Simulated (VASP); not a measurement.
# Al2Zn (P-3m1) in VASP: notebook

The runs below take Al2Zn through single point, with PBEsol.

Program: VASP 6.6.1. These are calculated values, not measurements. Logs are shortened: lines on timing, memory, paths and dates and some standing lists are left out, and cuts for length are marked.

**1. The cell of the first run**

Symmetry: P-3m1, No. 164, trigonal system. Conventional cell: a = 2.681 Å, b = 2.681 Å, c = 7.517 Å, α = 90.00°, β = 90.00°, γ = 120.00°. Within 3.5 Å of Al (site symmetry 3m) lie 9 Al at 2.68 to 2.70 Å and 3 Zn at 3.07 Å. Within 3.5 Å of Zn (site symmetry -3m) lie 6 Zn at 2.68 Å and 6 Al at 3.07 Å.

**2. Single point, PBEsol**

File INCAR:

```
PREC = Accurate
ENCUT = 520
EDIFF = 1E-7
ISMEAR = 0
SIGMA = 0.15
LREAL = False
LASPH = True
NELM = 60
ALGO = Fast
ISIF = 2
LWAVE = False
LCHARG = False
GGA = PS
NBANDS = 16
```

File KPOINTS:

```
Automatic mesh
0
Gamma
  18 18 6
```

File POSCAR:

```
Al2Zn
1.0
    2.6805682273      0.0000000000      0.0000000000
   -1.3402841137      2.3214401814      0.0000000000
    0.0000000000      0.0000000000      7.5165813661
Al Zn
2 1
Direct
    0.3333333333      0.6666666667      0.3531919835
    0.6666666667      0.3333333333      0.6468080165
    0.0000000000      0.0000000000      0.0000000000
```

Potentials or basis: VASP PAW PBE potentials, release 64 (Al, Zn).

The run is started by

```
cat potpaw_PBE.64/Al/POTCAR potpaw_PBE.64/Zn/POTCAR > POTCAR
mpirun -np 1 vasp_std > vasp.out
```

OUTCAR:

```text
PREC = Accurate
   ENCUT = 520
   EDIFF = 1E-7
   ISMEAR = 0
   LREAL = False
   LASPH = True
   NELM = 60
   ISIF = 2
   GGA = PS

 ion  position               nearest neighbor table
   1  0.333  0.667  0.353-   2 2.70   2 2.70   2 2.70   3 3.07   3 3.07   3 3.07
   2  0.667  0.333  0.647-   1 2.70   1 2.70   1 2.70   3 3.07   3 3.07   3 3.07
   3  0.000  0.000  0.000-   1 3.07   2 3.07   2 3.07   1 3.07   2 3.07   1 3.07

  LATTYP: Found a hexagonal cell.
 ALAT       =     2.6805682273
 C/A-ratio  =     2.8041000000

  Lattice vectors:

 A1 = (   2.6805682273,   0.0000000000,   0.0000000000)
 A2 = (  -1.3402841137,   2.3214401814,   0.0000000000)
 A3 = (   0.0000000000,   0.0000000000,   7.5165813661)

Analysis of symmetry for initial positions (statically):
=====================================================================
 Subroutine PRICEL returns:
 Original cell was already a primitive cell.

 Routine SETGRP: Setting up the symmetry group for a
 hexagonal supercell.

 Subroutine GETGRP returns: Found 12 space group operations
 (whereof 12 operations were pure point group operations)
 out of a pool of 24 trial point group operations.

The static configuration has the point symmetry D_3d.

Analysis of symmetry for dynamics (positions and initial velocities):
=====================================================================
 Subroutine PRICEL returns:
 Original cell was already a primitive cell.

 Routine SETGRP: Setting up the symmetry group for a
 hexagonal supercell.

 Subroutine GETGRP returns: Found 12 space group operations
 (whereof 12 operations were pure point group operations)
 out of a pool of 24 trial point group operations.

The dynamic configuration has the point symmetry D_3d.

 Subroutine INISYM returns: Found 12 space group operations
 (whereof 12 operations are pure point group operations),
 and found     1 'primitive' translations

----------------------------------------------------------------------------------------

                                     Primitive cell

  volume of cell :      46.7740

  direct lattice vectors                    reciprocal lattice vectors
     2.680568227  0.000000000  0.000000000     0.373055231  0.215383538  0.000000000
    -1.340284114  2.321440181  0.000000000     0.000000000  0.430767076  0.000000000
     0.000000000  0.000000000  7.516581366     0.000000000  0.000000000  0.133039204

  length of vectors
     2.680568227  2.680568227  7.516581366     0.430767076  0.430767076  0.133039204

  position of ions in fractional coordinates (direct lattice)
     0.333333333  0.666666667  0.353191983
     0.666666667  0.333333333  0.646808017
     0.000000000  0.000000000  0.000000000

  ion indices of the primitive-cell ions
   primitive index   ion index
                 1           1
                 2           2
                 3           3

----------------------------------------------------------------------------------------

 KPOINTS: Automatic mesh

Automatic generation of k-mesh.
 Grid dimensions read from file:
 generate k-points for:   18   18    6

 Generating k-lattice:

  Cartesian coordinates                     Fractional coordinates (reciprocal lattice)
     0.020725291  0.011965752  0.000000000     0.055555556  0.000000000  0.000000000
     0.000000000  0.023931504  0.000000000     0.000000000  0.055555556  0.000000000
     0.000000000  0.000000000  0.022173201     0.000000000  0.000000000  0.166666667

  Length of vectors
     0.023931504  0.023931504  0.022173201

  Shift w.r.t. Gamma in fractional coordinates (k-lattice)
     0.000000000  0.000000000  0.000000000

 Subroutine IBZKPT returns following result:
 ===========================================

 Found    202 irreducible k-points:

 Following reciprocal coordinates:
            Coordinates               Weight
  0.000000  0.000000  0.000000      1.000000
  0.055556  0.000000  0.000000      6.000000
  0.111111  0.000000  0.000000      6.000000
  0.166667 -0.000000  0.000000      6.000000
  0.222222  0.000000  0.000000      6.000000
  0.277778  0.000000  0.000000      6.000000
[... 16 lines left out ...]
  0.333333  0.111111  0.000000     12.000000
  0.388889  0.111111  0.000000     12.000000
 [... further k-points ...]
   k-points           NKPTS =    202   k-points in BZ     NKDIM =    202   number of bands    NBANDS=     16
   number of dos      NEDOS =    301   number of ions     NIONS =      3
   total plane-waves  NPLWV =  22400
   dimension x,y,z NGX =    20 NGY =   20 NGZ =   56
   dimension x,y,z NGXF=    40 NGYF=   40 NGZF=  112
   ions per type =               2   1
   NGX,Y,Z   is equivalent  to a cutoff of  12.40, 12.40, 12.39 a.u.
   NGXF,Y,Z  is equivalent  to a cutoff of  24.81, 24.81, 24.77 a.u.
 SYSTEM =  unknown system
   PREC   = accura    normal or accurate (medium, high low for compatibility)
   ISTART =      0    job   : 0-new  1-cont  2-samecut
   ICHARG =      2    charge: 1-file 2-atom 10-const
   ISPIN  =      1    spin polarized calculation?
   LNONCOLLINEAR =      F non collinear calculations
   LSORBIT =      F    spin-orbit coupling
   LASPH  =      T    aspherical Exc in radial PAW
   ENCUT  =  520.0 eV  38.22 Ry    6.18 a.u.   4.98  4.98 13.98*2*pi/ulx,y,z
   NELM   =     60;   NELMIN=  2; NELMDL= -5     # of ELM steps
   EDIFF  = 0.1E-06   stopping-criterion for ELM
   LREAL  =      F    real-space projection
   EDIFFG = 0.1E-05   stopping-criterion for IOM
   NSW    =      0    number of steps for IOM
   IBRION =     -1    ionic relax: 0-MD 1-quasi-New 2-CG
   NFREE  =      0    steps in history (QN), initial steepest desc. (CG)
   ISIF   =      2    stress and relaxation
   ISYM   =      2    0-nonsym 1-usesym 2-fastsym
   POTIM  = 0.5000    time-step for ionic-motion
   TEBEG  =    0.0;   TEEND  =   0.0 temperature during run
   PSTRESS=    0.0 pullay stress
   NELECT =      18.0000    total number of electrons
   NUPDOWN=      -1.0000    fix difference up-down
   EMIN   =  10.00;   EMAX   =-10.00  energy-range for DOS
   EFERMI =   0.00;   METHOD = LEGACY
   ISMEAR =     0;   SIGMA  =   0.15  broadening in eV -4-tet -1-fermi 0-gaus
   EFERMI_NEDOS =   21; number of points for ismear=-14 and -15
   IALGO  =     68    algorithm
   IMIX   =      4    mixing-type and parameters
     AMIX     =   0.40;   BMIX     =  1.00
     AMIX_MAG =   1.60;   BMIX_MAG =  1.00
  volume/ion in A,a.u.               =      15.59       105.22
  Fermi-wavevector in a.u.,A,eV,Ry     =   1.190778  2.250244 19.292408  1.417952
  Thomas-Fermi vector in A             =   2.326855
   LORBIT       =      0    0 simple, 1 ext, 2 COOP (PROOUT), +10 PAW based schemes
   GGA     = PS    functional components
   LHFCALC =     F    Hartree Fock is set to
   AEXX    =    0.0000 exact exchange contribution
   IVDW    =     0    specifies the selected vdW correction
   LEPSILON=     F    determine dielectric tensor
   LRPA    =     F    only Hartree local field effects (RPA)
 non-spin polarized calculation
 RMM-DIIS sequential band-by-band and
 Gauss-broadening in eV      SIGMA  =   0.15
  energy-cutoff  :      520.00
  volume of cell :       46.77
 maximum number of plane-waves:      1285
   NGX =  9   NGY =  9   NGZ = 27

 number of electron      18.0000010 magnetization

 Free energy of the ion-electron system (eV)
  ---------------------------------------------------
  ext. energy  EPLUGINS =         0.00000000
  ---------------------------------------------------
  free energy    TOTEN  =        -9.41015173 eV

  energy without entropy =       -9.39554750  energy(sigma->0) =       -9.40284962

 E-fermi :   6.6005     XC(G=0): -10.8059

 val. band max:        6.5817059731   @ k =  -0.0556   0.5000   0.3333
 cond. band min:       6.6009201476   @ k =  -0.2222  -0.4444   0.3333
 fundamental gap:      0.0192141746
 Fermi energy:         6.6004800540

 k-point     1 :       0.0000    0.0000    0.0000
  band No.  band energies     occupation
      1      -4.8978      2.00000
      2      -2.1939      2.00000
      3      -1.6602      2.00000
      4      -0.9322      2.00000
      5      -0.9322      2.00000
      6      -0.8321      2.00000
[... 8 lines left out ...]
     15      19.8033      0.00000
     16      19.8033      0.00000

 k-point     2 :       0.0556    0.0000    0.0000
  band No.  band energies     occupation
      1      -4.8132      2.00000
      2      -2.1172      2.00000
      3      -1.5940      2.00000
      4      -0.9435      2.00000
      5      -0.9118      2.00000
      6      -0.8050      2.00000
[... 8 lines left out ...]
     15      19.6581      0.00000
     16      20.6398      0.00000

 k-point     3 :       0.1111    0.0000    0.0000
  band No.  band energies     occupation
      1      -4.5600      2.00000
      2      -1.9018      2.00000
      3      -1.4131      2.00000
      4      -0.9711      2.00000
      5      -0.8523      2.00000
      6      -0.7154      2.00000
[... 8 lines left out ...]
     15      18.4526      0.00000
     16      20.3734      0.00000

 k-point     4 :       0.1667   -0.0000    0.0000
  band No.  band energies     occupation
      1      -4.1401      2.00000
      2      -1.6143      2.00000
      3      -1.1987      2.00000
      4      -0.9887      2.00000
      5      -0.7599      2.00000
      6      -0.5238      2.00000
[... 8 lines left out ...]
     15      17.9299      0.00000
     16      18.6891      0.00000

 k-point     5 :       0.2222    0.0000    0.0000
  band No.  band energies     occupation
      1      -3.5572      2.00000
      2      -1.4229      2.00000
      3      -1.0910      2.00000
      4      -0.9336      2.00000
      5      -0.6442      2.00000
      6      -0.5236      2.00000
[... 8 lines left out ...]
     15      17.2564      0.00000
     16      18.9516      0.00000

 k-point     6 :       0.2778    0.0000    0.0000
  band No.  band energies     occupation
      1      -2.8198      2.00000
      2      -1.4043      2.00000
      3      -1.0935      2.00000
      4      -0.8074      2.00000
      5      -0.5451      2.00000
      6      -0.5178      2.00000
[... 8 lines left out ...]
     15      16.5485      0.00000
     16      18.3801      0.00000

 k-point     7 :       0.3333    0.0000    0.0000
  band No.  band energies     occupation
      1      -1.9615      2.00000
      2      -1.4334      2.00000
      3      -1.1338      2.00000
      4      -0.6709      2.00000
      5      -0.5649      2.00000
      6      -0.3964      2.00000
[... 8 lines left out ...]
     15      15.7695      0.00000
     16      17.3534      0.00000

 k-point     8 :       0.3889    0.0000    0.0000
  band No.  band energies     occupation
      1      -1.5512      2.00000
      2      -1.1759      2.00000
      3      -1.0234      2.00000
      4      -0.5811      2.00000
      5      -0.4053      2.00000
      6      -0.2949      2.00000
[... 8 lines left out ...]
     15      14.8222      0.00000
     16      15.7007      0.00000

 k-point     9 :       0.4444    0.0000    0.0000
  band No.  band energies     occupation
      1      -1.5728      2.00000
      2      -1.2051      2.00000
      3      -0.7260      2.00000
      4      -0.5917      2.00000
      5      -0.2275      2.00000
      6       0.5346      2.00000
[... 8 lines left out ...]
     15      14.2411      0.00000
     16      14.3411      0.00000
[... 172 lines left out ...]
 k-point    19 :       0.1111    0.1111    0.0000
  band No.  band energies     occupation
      1      -3.8894      2.00000
      2      -1.4597      2.00000
      3      -1.1283      2.00000
      4      -1.0456      2.00000
      5      -0.7118      2.00000
      6      -0.5203      2.00000
[... 8 lines left out ...]
     15      18.1420      0.00000
     16      18.1820      0.00000

 k-point    20 :       0.1667    0.1111    0.0000
  band No.  band energies     occupation
      1      -3.3090      2.00000
      2      -1.2734      2.00000
      3      -1.0779      2.00000
      4      -1.0496      2.00000
      5      -0.6167      2.00000
      6      -0.5476      2.00000
[... 8 lines left out ...]
     15      15.9987      0.00000
     16      17.2365      0.00000

 k-point    21 :       0.2222    0.1111    0.0000
  band No.  band energies     occupation
      1      -2.5756      2.00000
      2      -1.2798      2.00000
      3      -1.0840      2.00000
      4      -0.9231      2.00000
      5      -0.5783      2.00000
      6      -0.5144      2.00000
[... 8 lines left out ...]
     15      15.2394      0.00000
     16      16.4540      0.00000

 k-point    22 :       0.2778    0.1111    0.0000
  band No.  band energies     occupation
      1      -1.7295      2.00000
      2      -1.3270      2.00000
      3      -1.1167      2.00000
      4      -0.7636      2.00000
      5      -0.6071      2.00000
      6      -0.4050      2.00000
[... 8 lines left out ...]
     15      14.7310      0.00000
     16      15.8270      0.00000

 k-point    23 :       0.3333    0.1111    0.0000
  band No.  band energies     occupation
      1      -1.4326      2.00000
      2      -1.1493      2.00000
      3      -0.9079      2.00000
      4      -0.6312      2.00000
      5      -0.5330      2.00000
      6      -0.1737      2.00000
[... 8 lines left out ...]
     15      14.3616      0.00000
     16      15.5319      0.00000

 k-point    24 :       0.3889    0.1111    0.0000
  band No.  band energies     occupation
      1      -1.4646      2.00000
      2      -1.1717      2.00000
      3      -0.7087      2.00000
      4      -0.6469      2.00000
      5      -0.3720      2.00000
      6       0.7747      2.00000
[... 8 lines left out ...]
     15      13.9311      0.00000
     16      14.3683      0.00000

 [... further k-points ...]

------------------------ aborting loop because EDIFF is reached ----------------------------------------

  FORCE on cell =-STRESS in cart. coord.  units (eV):
  Direction    XX          YY          ZZ          XY          YZ          ZX
  --------------------------------------------------------------------------------------
  -------------------------------------------------------------------------------------
  Total        1.8938770      1.8938770      0.0632527     -0.0000000      0.0000000      0.0000000
  in kB       64.8720496     64.8720496      2.1666294     -0.0000000      0.0000000      0.0000000
  external PRESSURE =      43.9702428 kB  Pullay stress =       0.0000000 kB

 VOLUME and BASIS-vectors are now :
 -----------------------------------------------------------------------------
  energy-cutoff  :      520.00
  volume of cell :       46.77
      direct lattice vectors                 reciprocal lattice vectors
     2.680568227  0.000000000  0.000000000     0.373055231  0.215383538  0.000000000
    -1.340284114  2.321440181  0.000000000     0.000000000  0.430767076  0.000000000
     0.000000000  0.000000000  7.516581366     0.000000000  0.000000000  0.133039204

 POSITION                                       TOTAL-FORCE (eV/Angst)
 -----------------------------------------------------------------------------------
     -0.00000      1.54763      2.65480        -0.000000      0.000000     -1.129320
      1.34028      0.77381      4.86179         0.000000     -0.000000      1.129320
      0.00000      0.00000      0.00000        -0.000000      0.000000      0.000000
 -----------------------------------------------------------------------------------
    total drift:                                0.000000      0.000000      0.000000

  FREE ENERGIE OF THE ION-ELECTRON SYSTEM (eV)
  ---------------------------------------------------
  free  energy   TOTEN  =        -9.4101517336 eV

  energy  without entropy=       -9.3955475036  energy(sigma->0) =       -9.40284962
```

It took 1.7 min on 1 thread of AMD EPYC 9R45 (Zen 5), shared host; peak memory 0.24 GiB.

What came out:

```yaml
Free_energy: -9.4102 eV
Pressure: 4.4 GPa
Largest_force: 1.129 eV/Å
Band_gap_on_the_k_mesh: zero (bands 9 and 10 overlap by 2.38 eV)
```

Forces on the atoms (eV/Å):
```
Al   0.000  0.000 -1.129
Al   0.000  0.000  1.129
Zn   0.000  0.000  0.000
```

Levels at points of the mesh, in eV from the Fermi level:
```
           k point  band 6  band 7  band 8  band 9  band 10  band 11  band 12  band 13
(0.00, 0.00, 0.00)   -7.43   -7.07   -7.07   -0.54    -0.35    11.39    11.71    13.00
(0.50, 0.00, 0.00)   -4.78   -4.76   -2.04   -1.52    -0.93    -0.30     5.03     6.03
(0.00, 0.00, 0.50)   -7.07   -7.07   -4.99   -4.75     4.63     5.65    13.07    13.07
(0.50, 0.00, 0.50)   -4.83   -4.55   -2.77   -2.31     1.25     1.77     1.89     2.53
```

Caveat: the cell differs from its parent crystal (atoms shifted along a free coordinate, c/a of the conventional cell at fixed volume 2.8041); the stress differs along the axes, from 0 to 6 GPa; the PAW data sets were made with another functional, which shifts forces and pressure a little.

**3. Single point, PBEsol (15.59 Å³/atom, c/a of the conventional cell at fixed volume 2.1443)**

File INCAR:

```
ALGO = Fast ; EDIFF = 1E-6
ENCUT = 520 ; GGA = PS
ISIF = 2 ; ISMEAR = 0
LASPH = T ; LCHARG = F
LREAL = F ; LWAVE = F
NBANDS = 16 ; NELM = 60
PREC = Accurate ; SIGMA = 0.15
```

File KPOINTS:

```
k-points
0
Gamma
  18 18 6
```

File POSCAR:

```
Al2Zn
1.0
    2.9313174243      0.0000000000      0.0000000000
   -1.4656587122      2.5385953560      0.0000000000
    0.0000000000      0.0000000000      6.2856239529
Al Zn
2 1
Direct
    0.3333333333      0.6666666667      0.3290843613
    0.6666666667      0.3333333333      0.6709156387
    0.0000000000      0.0000000000      0.0000000000
```

Potentials or basis: VASP PAW PBE potentials, release 64 (Al, Zn).

The run is started by

```
cat potpaw_PBE.64/Al/POTCAR potpaw_PBE.64/Zn/POTCAR > POTCAR
mpirun -np 1 vasp_std > vasp.out
```

Run time: 79 s. Hardware: 1 thread of AMD EPYC 9R45 (Zen 5), shared host; peak memory 0.25 GiB.

Results (log left out):

* Free energy: -9.6640 eV
* Pressure: 1.2 GPa
* Largest force: 0.071 eV/Å
* Band gap on the k mesh: zero (bands 9 and 10 overlap by 5.47 eV)

Forces on the atoms (eV/Å):
```
Al   0.000  0.000 -0.071
Al   0.000  0.000  0.071
Zn   0.000  0.000  0.000
```

Stress tensor (GPa, compression positive):
```
-0.13  0.00  0.00
 0.00 -0.13  0.00
 0.00  0.00  3.94
```

Levels at points of the mesh, in eV from the Fermi level:
```tsv
k point	band 7	band 8	band 9	band 10	band 11	band 12
(0.00, 0.00, 0.00)	-7.48	-6.92	3.32	4.28	9.89	9.89
(0.50, 0.00, 0.00)	-4.98	-2.43	-1.71	-1.29	-0.46	4.81
(0.00, 0.00, 0.50)	-7.49	-3.33	-1.75	10.04	10.04	10.38
(0.50, 0.00, 0.50)	-4.50	-4.13	-3.70	2.05	3.00	3.31
```

Caveat: the cell differs from its parent crystal (c/a of the conventional cell at fixed volume 2.1443); the PAW data sets were made with another functional, which shifts forces and pressure a little.
